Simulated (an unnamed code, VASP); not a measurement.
One calculation of MgCuGe, two programs

Contents of INCAR:

```
ALGO     = Normal         # electronic algorithm
EDIFF    = 1E-7           # SCF threshold, eV
ENCUT    = 520            # plane-wave cutoff, eV
GGA      = PE             # functional
ISIF     = 2              # what is computed and relaxed
ISMEAR   = -1             # smearing method
LASPH    = True           # aspherical terms in the spheres
LCHARG   = True           # write CHGCAR
LELF     = True           # ELF
LREAL    = False          # projectors in reciprocal space
LVHAR    = True         
LWAVE    = False          # write WAVECAR
NBANDS   = 36             # bands
NELM     = 80             # most SCF steps
PREC     = Accurate       # precision mode
SIGMA    = 0.05           # smearing width, eV
```

KPOINTS

```
k-points
0
Gamma
  7 7 4
```

Contents of POSCAR:

```
MgCuGe
1.0
    4.0053020000      0.0000000000      0.0000000000
    0.0000000000      4.0053020000      0.0000000000
    0.0000000000      0.0000000000      6.3947530000
Ge Cu Mg
2 2 2
Direct
    0.4959500000      0.0061650000      0.3232570000
    0.0148710000      0.5039510000      0.6755950000
    0.5037140000      0.0119110000      0.6976240000
   -0.0093670000      0.5003450000      0.2978100000
    0.5169700000      0.4850640000     -0.0028390000
   -0.0042900000      0.0131790000      0.0003960000
```

The input input.yaml:

```yaml
crystal:
  lattice:
    - [4.005302, 0.0, 0.0]
    - [0.0, 4.005302, 0.0]
    - [0.0, 0.0, 6.394753]
  atoms:
    - { symbol: Ge, position: [0.49595, 0.006165, 0.323257] }
    - { symbol: Ge, position: [0.014871, 0.503951, 0.675595] }
    - { symbol: Cu, position: [0.503714, 0.011911, 0.697624] }
    - { symbol: Cu, position: [-0.009367, 0.500345, 0.29781] }
    - { symbol: Mg, position: [0.51697, 0.485064, -0.002839] }
    - { symbol: Mg, position: [-0.00429, 0.013179, 0.000396] }
hamiltonian:
  xc: pbe
  pseudopotentials: { kind: paw }
kpoints:
  mp_grid: { grid: [7, 7, 4] }
scf:
  occupations: { method: fermi_dirac, width: 0.05 }
output:
  forces: true
  stress: true
  eigenvalues: true
```

Change from the starting cell: atoms moved at random, drawn with an rms of 0.05 Å.

Alike in both runs: task single point; functional PBE; k mesh 7 × 7 × 4; occupations fermi-dirac, width 0.05 eV; no spin polarisation.

```csv
,VASP,unnamed code
version,VASP 6.6.1,unnamed code
potentials or method,"VASP PAW PBE potentials, release 64 (Ge_d, Cu, Mg)",unnamed-code PAW
plane-wave cutoff (eV),520,420
valence electrons in the cell,54,86
```

The unnamed code gave:

```
gap on the k mesh at the Fermi level (eV)       : none
pressure (GPa)                                  : 0.6
largest component of the traceless stress (GPa) : 0.52
rms of the force components (eV/Å)              : 0.255
```

Question: What did VASP give for the same quantities?

Answer: gap on the k mesh at the Fermi level (eV): none; pressure (GPa): 0.7; largest component of the traceless stress (GPa): 0.55; rms of the force components (eV/Å): 0.257.

Atom by atom the forces differ by 0.013 eV/Å (rms over components). A gap of «none» marks a metal or a gap that the smearing closes. The two sets of potentials don't hold the same shells in valence.

Cost of the runs:

- unnamed code: 23 s of wall time on 2 threads of an Arm Neoverse V2, started by `dft run input.yaml --threads 2 --pin off --max-ram 5120MiB --backend cpu --events-out ev --progress --plain --runs-dir out`.

Each run was timed once on a host shared with other jobs, which can slow it. A time includes anything else that the run computed. The unnamed code was a development build. These times show the scale of the cost.
